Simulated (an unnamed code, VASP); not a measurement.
## GaSb in two plane-wave programs

Aim: how closely do two programs agree when they are given the same cell, functional and k mesh?

Main program and level: unnamed code; plane waves, with VASP 6.6.1 beside it; band structure at PBE.

The database entry behind the starting cell differs from later determinations by our own check (about 0.4 % long), so it need not match the best structure at ambient conditions.

**1. The structure**

It takes space group F-43m (No. 216, cubic). The conventional cell has a = 6.118 Å, b = 6.118 Å, c = 6.118 Å, α = 90.00°, β = 90.00°, γ = 90.00°. Ga has 4 Sb at 2.65 Å nearest. Sb has 4 Ga at 2.65 Å nearest. Farther neighbours are not listed.

As a file:

```cif
data_structure
_symmetry_space_group_name_H-M 'P 1'
_symmetry_Int_Tables_number 1
_cell_length_a 4.3261
_cell_length_b 4.3261
_cell_length_c 4.3261
_cell_angle_alpha 60.000
_cell_angle_beta 60.000
_cell_angle_gamma 60.000
_cell_volume 57.25
loop_
_atom_site_label
_atom_site_type_symbol
_atom_site_fract_x
_atom_site_fract_y
_atom_site_fract_z
_atom_site_occupancy
Ga1 Ga 0.00000 0.00000 0.00000 1
Sb2 Sb 0.25000 0.25000 0.25000 1
```

**2. The unnamed code: band structure, PBE**

The unnamed code runs on its default PAW (the set named soft_2) files.

Levels along a path test the potential and the projectors away from the mesh points.

Contents of input.yaml:

```yaml
crystal:
  lattice:
    - [0.0, 3.059, 3.059]
    - [3.059, 0.0, 3.059]
    - [3.059, 3.059, 0.0]
  atoms:
    - { symbol: Ga, position: [0.0, 0.0, 0.0] }
    - { symbol: Sb, position: [0.25, 0.25, 0.25] }
hamiltonian:
  xc: pbe
  pseudopotentials: { kind: paw }
kpoints:
  mp_grid: { grid: [4, 4, 4] }
  band_path:
    path:
      - [0.0, 0.0, 0.0]
      - [0.18182, 0.0, 0.18182]
      - [0.36364, 0.0, 0.36364]
      - [0.5, 0.0, 0.5]
      - [0.5, 0.09091, 0.59091]
      - [0.5, 0.18182, 0.68182]
      - [0.5, 0.25, 0.75]
      - [0.45455, 0.29545, 0.75]
      - [0.40909, 0.34091, 0.75]
      - [0.375, 0.375, 0.75]
      - [0.20455, 0.20455, 0.40909]
      - [0.06818, 0.06818, 0.13636]
      - [0.04545, 0.04545, 0.04545]
      - [0.22727, 0.22727, 0.22727]
      - [0.40909, 0.40909, 0.40909]
      - [0.51136, 0.47727, 0.51136]
      - [0.55682, 0.38636, 0.55682]
      - [0.60227, 0.29545, 0.60227]
      - [0.61364, 0.25, 0.63636]
      - [0.56818, 0.25, 0.68182]
      - [0.51136, 0.25, 0.73864]
      - [0.5, 0.29545, 0.70455]
      - [0.5, 0.38636, 0.61364]
      - [0.5, 0.47727, 0.52273]
      - [0.47727, 0.47727, 0.54545]
      - [0.43182, 0.43182, 0.63636]
      - [0.38636, 0.38636, 0.72727]
      - [0.60227, 0.20455, 0.60227]
      - [0.55682, 0.11364, 0.55682]
      - [0.5, 0.0, 0.5]
    npoints: 1
scf:
  occupations: { method: gaussian, width: 0.01 }
  n_extra_bands: 7
output:
  forces: true
  stress: true
  eigenvalues: true
```

On the command line:

```console
dft run input.yaml --threads 2 --pin off --max-ram 4608MiB --backend cpu --events-out ev --progress --plain --runs-dir out
```

Numbers of over 12 decimals in the logs are rounded to 6 here.

The log of the run:

```text
scf.n_extra_bands = 7 over 14 filled bands (N_el = 28.0): the run solves 21 bands
Engine: dft, aarch64-unknown-linux-gnu
Pseudopotentials: kind: paw
Pseudopotential: Ga, paw, valence charge 13, recommended cutoff 420 eV (normal), Ga.paw
Pseudopotential: Sb, paw, valence charge 15, recommended cutoff 420 eV (normal), Sb.paw
Functional definition: PBE
  parameter kappa = 0.804
  parameter beta = 0.066725
  exchange = pbe_x(kappa = kappa, mu = beta*pi^2/3)
  correlation = pbe_c(beta = beta)
Crystal: 2 atoms, lattice volume = 57.249 Å³
Basis set: ecut = 420 eV, 1139 PW (Γ), exchange–correlation on 60×60×60 points (8 copies of the dense FFT grid, shifted against one another)
Bands: 21, of which v1, the nominal top of the filled ones, is band 14 counted from 1 (13 counted from 0)
Symmetry: 24 space group operations
Space group: F-43m (ITA 216), of the structure as read, at distance tolerance 3.9e-5 Å
k-points: 8 of 64 (time reversal used)
Non-local potential: Ga, projectors of the file, l = 0: 2, l = 1: 2, l = 2: 3, l = 3: 1
Non-local potential: Sb, projectors of the file, l = 0: 2, l = 1: 2, l = 2: 2, l = 3: 2
PAW form: soft (Blöchl's): semilocal exchange-correlation on the pseudo side does not see the compensation charge
PAW one-centre angular grid: Ga, 590 points (default); XC on 64 Gauss nodes
PAW one-centre angular grid: Sb, 590 points (default); XC on 64 Gauss nodes
Initial density: superposition of atomic densities (neutral atoms: chi_scale 0, normalization atom), corrected by the library's trained network
Initial wavefunctions: pseudopotential atomic-orbital guess
Functional: x = pbe(κ = 0.804, μ = 0.219515), c = pbe(β = 0.066725)
SCF iter   1: F=—  HF=-10267.625266 eV  |F-HF|=—  |Δ(HF+E_count)|=         —  Δρ=2.21e-3  dr2=1.16e-3  ethr=1.77e-3  ⟨swp⟩=6.1  Hψ=880  notcnv=0
preconditioner: auto → none  [insulator: Δε(μ)=0.030 eV  Ē_g=16.795 eV  σ=0.010 eV  W_gap=0.96  n_scr=14 (ndim 8)  ℏωp=20.8 eV  f_vac=0.091  D(μ)=0.66/eV (n_scr^D=0)  ε∞_Penn≈2.5]
SCF iter   2: F=—  HF=-10267.624247 eV  |F-HF|=—  |Δ(HF+E_count)|=   1.02e-3  Δρ=7.12e-4  dr2=2.23e-4  ethr=4.16e-6  ⟨swp⟩=2.0  Hψ=378  notcnv=0  defer=22
SCF iter   3: F=—  HF=-10267.624184 eV  |F-HF|=—  |Δ(HF+E_count)|=   6.34e-5  Δρ=4.19e-4  dr2=4.73e-5  ethr=7.97e-7  ⟨swp⟩=2.0  Hψ=292  notcnv=0  defer=22
SCF iter   4: F=—  HF=-10267.624196 eV  |F-HF|=—  |Δ(HF+E_count)|=   1.21e-5  Δρ=1.33e-4  dr2=8.70e-6  ethr=1.69e-7  ⟨swp⟩=2.8  Hψ=252  notcnv=0  defer=22
SCF iter   5: F=—  HF=-10267.624194 eV  |F-HF|=—  |Δ(HF+E_count)|=   1.51e-6  Δρ=6.34e-5  dr2=1.21e-6  ethr=3.11e-8  ⟨swp⟩=2.8  Hψ=260  notcnv=0  defer=22
SCF iter   6: F=-10267.624194 eV  HF=-10267.624194 eV  |F-HF|=4.61e-8  |Δ(HF+E_count)|=   4.99e-7  Δρ=8.59e-6  dr2=2.77e-8  ethr=3.57e-10  ⟨swp⟩=7.1  Hψ=893  notcnv=0
SCF 1 converged in 6 iterations: F = -10267.624194 eV  dr2 = 2.77e-8
  greatest PAW one-centre occupation: 0.995 electrons in one spin orbital (limit 2), on the Sb atom at site 1 (counted from 0), in its partial waves of l = 2
NSCF: frozen V_eff on 30 k-points
SCF converged after 6 iterations
Free energy (F): -10267.624194 eV
Harris-Foulkes:  -10267.624194 eV  (|F-HF|=4.61e-8)
Internal energy: -10267.624141 eV  (E = F + TS)
E sigma→0 (E₀):  -10267.624167 eV
Entropy (-TS):   -0.000052 eV (-0.026 meV/atom)
Fermi energy:    7.761782 eV
--- Per-component energies (eV) ---
  E_band       = -259.706711
  E_kinetic    = 323.594204
  E_local      = -3915.587269  (includes V_loc(G=0)·N_el)
  E_nonlocal   = 787.843646
  E_hartree    = 1803.454293
  E_xc         = -207.294488
  E_vxc        = -153.985669  (∫ρ·V_xc dr)
  E_paw        = -6565.715292  (= ΣΔE_a)
  E_vpaw       = -908.482117  (= ΣTr[D̂ρ^β])
  E_aug_tail   = -0.000096  (compensation charges beyond the density's cutoff)
  E_ewald      = -2493.919138
  E_smearing   = -0.000052  (= −TS)
  E_closure    = 0.000000  (closes the sum)
  Σ components = -10267.624194   (vs F -10267.624194, Δ=0.00e0)
--- Forces (eV/Å), atoms counted from 1 ---
  atom   1  Ga     0.00000000    -0.00000000    -0.00000000
  atom   2  Sb    -0.00000000     0.00000000    -0.00000000
  max |Σ_I F_I| component: 1.39e-17 eV/Å
--- Stress (GPa, compression-positive) ---
        2.519398       0.000000      -0.000000
        0.000000       2.519398       0.000000
        0.000000       0.000000       2.519398
  P = ⅓ Tr σ = 2.5194 GPa (25.194 kbar)
--- Band table (eV; the first three rows and the last of 8) ---
  k-point 0: bands = [... 10 lower, -3.7314, 7.7469, 7.7469, 7.7469, 7.7732, 10.5104, 10.5104, 10.5104, ... 3 higher]
  k-point 1: bands = [... 10 lower, -3.1148, 3.7177, 7.0428, 7.0428, 8.5465, 11.3782, 11.3782, 12.9530, ... 3 higher]
  k-point 2: bands = [... 10 lower, -2.1024, 1.3772, 6.5897, 6.5897, 8.1441, 11.4897, 11.4897, 14.2309, ... 3 higher]
  k-point 7: bands = [... 10 lower, -1.2272, 1.0615, 4.3970, 4.6156, 11.4256, 12.0790, 12.1464, 12.5095, ... 3 higher]
```

Elapsed: 2.7 s, on 2 threads of Arm Neoverse N1, shared host; peak memory 0.3 GiB; 4.8 s of CPU time.

In the SCF lines HF is the Harris–Foulkes energy and dr2 the Hartree energy of the density residual, in eV; the loop may stop once dr2 is under the threshold and the program's other checks hold. Hψ counts applications of the Hamiltonian.

**3. VASP: band structure, PBE**

The same cell, functional, mesh and smearing now go to VASP, with its own data sets and cutoff.

Lines of VASP's logs that name or quote its potential files are left out.

Contents of INCAR:

```
SYSTEM = GaSb
PREC = Accurate
ENCUT = 430
EDIFF = 1E-08
NELM = 100
ISMEAR = 0
SIGMA = 0.01
LREAL = .FALSE.
ALGO = Normal
GGA = PE
NBANDS = 20
LORBIT = 11
LWAVE = .TRUE.
LCHARG = .FALSE.
KPAR = 8
```

Contents of POSCAR:

```
GaSb
1.0
    0.0000000000      3.0590000000      3.0590000000
    3.0590000000      0.0000000000      3.0590000000
    3.0590000000      3.0590000000      0.0000000000
Ga Sb
1 1
Direct
    0.0000000000      0.0000000000      0.0000000000
    0.2500000000      0.2500000000      0.2500000000
```

Contents of KPOINTS:

```
Automatic mesh
0
Gamma
4 4 4
0 0 0
```

Contents of KPOINTS_OPT:

```
Line mode
12
Line-mode
Reciprocal
  0.00000000   0.00000000   0.00000000 GAMMA
  0.50000000   0.00000000   0.50000000 X

  0.50000000   0.00000000   0.50000000 X
  0.50000000   0.25000000   0.75000000 W

  0.50000000   0.25000000   0.75000000 W
  0.37500000   0.37500000   0.75000000 K

  0.37500000   0.37500000   0.75000000 K
  0.00000000   0.00000000   0.00000000 GAMMA

  0.00000000   0.00000000   0.00000000 GAMMA
  0.50000000   0.50000000   0.50000000 L

  0.50000000   0.50000000   0.50000000 L
  0.62500000   0.25000000   0.62500000 U

  0.62500000   0.25000000   0.62500000 U
  0.50000000   0.25000000   0.75000000 W

  0.50000000   0.25000000   0.75000000 W
  0.50000000   0.50000000   0.50000000 L

  0.50000000   0.50000000   0.50000000 L
  0.37500000   0.37500000   0.75000000 K

  0.62500000   0.25000000   0.62500000 U
  0.50000000   0.00000000   0.50000000 X
```

PAW data sets: Ga_d_GW and Sb_d_GW (PBE family, release 64).

On the command line:

```console
mpirun -np 8 vasp_std
```

The log of the run:

```text
[banner, memory and clock lines left out]
running    8 mpi-ranks, on    1 nodes
 distrk:  each k-point on    1 cores,    8 groups
 distr:  one band on    1 cores,    1 groups

 POSCAR found type information on POSCAR GaSb
 POSCAR found :  2 types and       2 ions
|                                                                             |
|           W    W    AA    RRRRR   N    N  II  N    N   GGGG   !!!           |
|           W    W   A  A   R    R  NN   N  II  NN   N  G    G  !!!           |
|           W    W  A    A  R    R  N N  N  II  N N  N  G       !!!           |
|           W WW W  AAAAAA  RRRRR   N  N N  II  N  N N  G  GGG   !            |
|           WW  WW  A    A  R   R   N   NN  II  N   NN  G    G                |
|           W    W  A    A  R    R  N    N  II  N    N   GGGG   !!!           |
|                                                                             |
|     For optimal performance we recommend to set                             |
|       NCORE = 2 up to number-of-cores-per-socket                            |
|     NCORE specifies how many cores store one orbital (NPAR=cpu/NCORE).      |
|     This setting can greatly improve the performance of VASP for DFT.       |
|     The default, NCORE=1 might be grossly inefficient on modern             |
|     multi-core architectures or massively parallel machines. Do your        |
|     Unfortunately you need to use the default for GW and RPA                |
|     calculations (for HF NCORE is supported but not extensively tested      |
|     yet).                                                                   |
|                                                                             |

 LDA part: xc-table for (Slater+PW92), standard interpolation
 POSCAR, INCAR and KPOINTS ok, starting setup
 FFT: planning ... GRIDC
 FFT: planning ... GRID_SOFT
 FFT: planning ... GRID
 WAVECAR not read
 entering main loop
       N       E                     dE             d eps       ncg     rms          rms(c)
DAV:   1     0.218104109743E+03    0.21810E+03   -0.11919E+04   464   0.125E+04
DAV:   2     0.173885032995E+02   -0.20072E+03   -0.19557E+03   516   0.114E+03
DAV:   3    -0.597742082472E+01   -0.23366E+02   -0.23270E+02   544   0.188E+02
DAV:   4    -0.720363029544E+01   -0.12262E+01   -0.12257E+01   536   0.311E+01
DAV:   5    -0.723488702334E+01   -0.31257E-01   -0.31254E-01   440   0.508E+00    0.394E+00
DAV:   6    -0.717659109000E+01    0.58296E-01   -0.13465E-01   544   0.752E+00    0.237E+00
DAV:   7    -0.715853119714E+01    0.18060E-01   -0.40655E-02   488   0.449E+00    0.343E-01
DAV:   8    -0.715999979713E+01   -0.14686E-02   -0.30805E-03   528   0.115E+00    0.885E-02
DAV:   9    -0.716081494335E+01   -0.81515E-03   -0.70940E-04   388   0.353E-01    0.446E-02
DAV:  10    -0.716103558496E+01   -0.22064E-03   -0.24348E-04   504   0.251E-01    0.130E-02
DAV:  11    -0.716104380441E+01   -0.82195E-05   -0.21870E-05   440   0.108E-01    0.363E-03
DAV:  12    -0.716104469389E+01   -0.88948E-06   -0.19163E-06   440   0.385E-02    0.113E-03
DAV:  13    -0.716104495905E+01   -0.26516E-06   -0.16750E-07   352   0.541E-03    0.201E-04
DAV:  14    -0.716104499790E+01   -0.38845E-07   -0.35144E-08   376   0.294E-03    0.658E-05
DAV:  15    -0.716104499945E+01   -0.15498E-08   -0.35764E-09   312   0.127E-03
   1 F= -.71610450E+01 E0= -.71610080E+01  d E =-.739118E-04
 Start KPOINTS_OPT (optional k-point list driver)
k-point batch [1-8\120]
       N       E                     dE             ncg
DAV:   1    -0.919012513580E+03   -0.30637E+04      420
DAV:   2    -0.265143548279E+04   -0.17324E+04      512
DAV:   3    -0.288270943619E+04   -0.23127E+03      552
DAV:   4    -0.289219312124E+04   -0.94837E+01      456
DAV:   5    -0.289285214306E+04   -0.65902E+00      488
DAV:   6    -0.289288573653E+04   -0.33593E-01      464
DAV:   7    -0.289288616478E+04   -0.42826E-03      496
DAV:   8    -0.289288617497E+04   -0.10187E-04      496
DAV:   9    -0.289288617511E+04   -0.14202E-06      500
DAV:  10    -0.289288617511E+04   -0.24420E-08      260
[...]
k-point batch [113-120\120]
       N       E                     dE             ncg
DAV:   1    -0.112418880400E+04   -0.79564E+04      424
DAV:   2    -0.278291511512E+04   -0.16587E+04      528
DAV:   3    -0.297438189712E+04   -0.19147E+03      536
DAV:   4    -0.298253211290E+04   -0.81502E+01      496
DAV:   5    -0.298283349277E+04   -0.30138E+00      492
DAV:   6    -0.298285734749E+04   -0.23855E-01      504
DAV:   7    -0.298285786766E+04   -0.52017E-03      500
DAV:   8    -0.298285787665E+04   -0.89873E-05      508
DAV:   9    -0.298285787684E+04   -0.18751E-06      480
DAV:  10    -0.298285787684E+04   -0.21828E-08      252
 writing wavefunctions
```

OUTCAR, selected parts (step 3):

```text
ion  position               nearest neighbor table
   1  0.000  0.000  0.000-   2 2.65   2 2.65   2 2.65   2 2.65
   2  0.250  0.250  0.250-   1 2.65   1 2.65   1 2.65   1 2.65

  LATTYP: Found a face centered cubic cell.
 ALAT       =     6.1180000000

 Subroutine GETGRP returns: Found 24 space group operations
 (whereof 24 operations were pure point group operations)

The static configuration has the point symmetry T_d .

 Found      8 irreducible k-points:

   k-points           NKPTS =      8   k-points in BZ     NKDIM =      8   number of bands    NBANDS=     20

   dimension x,y,z NGX =    30 NGY =   30 NGZ =   30
   dimension x,y,z NGXF=    60 NGYF=   60 NGZF=   60

   ENCUT  =  430.0 eV  31.60 Ry    5.62 a.u.   7.31  7.31  7.31*2*pi/ulx,y,z

   NELECT =      28.0000    total number of electrons

 k-points in reciprocal lattice and weights: Automatic mesh
   0.00000000  0.00000000  0.00000000       0.016
   0.25000000  0.00000000  0.00000000       0.125
   0.50000000  0.00000000  0.00000000       0.062
   0.25000000  0.25000000  0.00000000       0.094
   0.50000000  0.25000000  0.00000000       0.375
  -0.25000000  0.25000000  0.00000000       0.188
   0.50000000  0.50000000  0.00000000       0.047
  -0.25000000  0.50000000  0.25000000       0.094

 average (electrostatic) potential at core
       1 -66.7752       2 -82.3769

 E-fermi :   3.8371

 k-point     1 :       0.0000    0.0000    0.0000
  band No.  band energies     occupation
    ...
     10     -11.1911      2.00000
     11      -7.6543      2.00000
     12       3.8234      1.94652
     13       3.8234      1.94651
     14       3.8234      1.94651
     15       3.8470      0.16045
     16       6.5867      0.00000
     17       6.5867      0.00000
     18       6.5867      0.00000
     19       9.6539      0.00000
    ...

 k-point     2 :       0.2500    0.0000    0.0000
  band No.  band energies     occupation
    ...
     10     -11.1918      2.00000
     11      -7.0386      2.00000
     12      -0.2072      2.00000
     13       3.1194      2.00000
     14       3.1194      2.00000
     15       4.6214      0.00000
     16       7.4543      0.00000
     17       7.4543      0.00000
     18       9.0294      0.00000
     19      11.0426      0.00000
    ...

 k-point     3 :       0.5000    0.0000    0.0000
  band No.  band energies     occupation
    ...
     10     -11.1913      2.00000
     11      -6.0277      2.00000
     12      -2.5473      2.00000
     13       2.6662      2.00000
     14       2.6662      2.00000
     15       4.2190      0.00000
     16       7.5659      0.00000
     17       7.5659      0.00000
     18      10.3075      0.00000
     19      13.2134      0.00000
    ...

  Total        0.8825210      0.8825210      0.8825210      0.0000000      0.0000000      0.0000000
  in kB       24.6983092     24.6983092     24.6983092      0.0000000      0.0000000      0.0000000
  external PRESSURE =      24.6983092 kB  Pullay stress =       0.0000000 kB

  energy-cutoff  :      430.00
  volume of cell :       57.25
      direct lattice vectors                 reciprocal lattice vectors
     0.000000000  3.059000000  3.059000000    -0.163452109  0.163452109  0.163452109
     3.059000000  0.000000000  3.059000000     0.163452109 -0.163452109  0.163452109
     3.059000000  3.059000000  0.000000000     0.163452109  0.163452109 -0.163452109

 POSITION                                       TOTAL-FORCE (eV/Angst)
 -----------------------------------------------------------------------------------
      0.00000      0.00000      0.00000         0.000000     -0.000000      0.000000
      1.52950      1.52950      1.52950        -0.000000      0.000000     -0.000000
 -----------------------------------------------------------------------------------
    total drift:                                0.000016      0.000016      0.000015

  FREE ENERGIE OF THE ION-ELECTRON SYSTEM (eV)
  ---------------------------------------------------
  free  energy   TOTEN  =        -7.1610449994 eV

  energy  without entropy=       -7.1609710876  energy(sigma->0) =       -7.16100804

 total charge
# of ion       s       p       d       f       tot
--------------------------------------------------
    1        0.880   0.780   9.919   0.000  11.579
    2        1.224   1.619   9.986   0.008  12.837
--------------------------------------------------
tot          2.104   2.399  19.906   0.008  24.416

[... 3 further parts left out ...]
```

The run ends at a pressure of 2.47 GPa.

**4. Comparison**

Known differences besides the PAW data sets themselves: the cutoff is 420 eV in the unnamed code and 430 eV in VASP; VASP leaves aspherical gradient terms in its spheres out (LASPH is not set), the unnamed code keeps them. Total energies have different zeros and are not compared.

Compared:

```csv
quantity,unnamed code,VASP,difference
gap over the path points (eV),0.026,0.024,+0.003
```

Levels at points of the path, from each program's valence-band top (eV; 4 filled, then empty):

```csv
k (reciprocal lattice),unnamed code,VASP
0.000 0.000 0.000,-11.48 0.00 0.00 0.00 0.03 2.76 2.76,-11.48 0.00 0.00 0.00 0.02 2.76 2.76
0.182 0.000 0.182,-11.03 -2.99 -1.15 -1.15 1.59 2.75 4.49,-11.03 -2.99 -1.15 -1.15 1.58 2.75 4.49
0.364 0.000 0.364,-9.80 -5.70 -2.30 -2.30 0.90 1.88 7.26,-9.80 -5.70 -2.30 -2.30 0.90 1.88 7.26
0.500 0.000 0.500,-9.02 -6.82 -2.58 -2.58 0.91 1.25 8.70,-9.02 -6.82 -2.58 -2.58 0.91 1.25 8.70
0.500 0.091 0.591,-9.01 -6.78 -2.84 -2.77 1.48 1.78 7.66,-9.01 -6.78 -2.84 -2.77 1.48 1.77 7.66
0.500 0.182 0.682,-8.98 -6.71 -3.24 -3.05 2.81 3.09 5.77,-8.99 -6.71 -3.24 -3.05 2.81 3.08 5.77
0.500 0.250 0.750,-8.97 -6.68 -3.35 -3.13 3.68 4.33 4.40,-8.98 -6.68 -3.35 -3.13 3.68 4.33 4.40
0.455 0.295 0.750,-9.01 -6.66 -3.47 -2.84 2.74 3.99 5.29,-9.02 -6.66 -3.47 -2.84 2.74 3.99 5.30
0.409 0.341 0.750,-9.07 -6.64 -3.58 -2.36 1.70 3.90 6.26,-9.07 -6.64 -3.59 -2.36 1.70 3.90 6.26
0.375 0.375 0.750,-9.09 -6.64 -3.61 -2.19 1.40 3.88 6.61,-9.09 -6.64 -3.61 -2.20 1.40 3.88 6.61
```

Among the levels compared (up to four filled and three empty ones at each point), filled levels agree within 4 meV and empty ones within 7 meV.

**5. Looking for the cause**

An all-electron run, which needs no data sets, serves as referee.

```csv
run,difference in gap over the path points (eV)
as above,0.0027
The unnamed code's all-electron LAPW method,0.0078
```

The further unnamed-code run took 14 s on 2 threads of Arm Neoverse N1, shared host.

**6. Summary of results**

```json
{"difference in gap over the path points (band structure, PBE)": "0.0027 eV"}
```

In words: The difference in gap over the path points is 0.0027 eV (band structure, PBE), within the 0.08 eV picked in this series as the mark of a large difference. For band structure, PBE: no further run halves the difference in gap over the path points (one raises it to 0.0078 eV); only the unnamed code's side was varied. The all-electron run, which needs no data set, lies 0.0078 eV from VASP and 0.0051 eV from the unnamed code's PAW result, so it sides with the unnamed code. How closely two codes agree says nothing of how well the functional describes the real material.

[Lines on the potential files, build, host, timing and source positions are cut from VASP's logs without a mark.]

[Logs are printed without paths, hosts, clocks, repeated set-up lines and the standing remarks that a program may print on its own settings, such as how far it seeks lower states.]

[Hosts, paths, dates, database ids (printed as entryN), source tags and the programs' standing remarks are cut or masked in the printed files.]
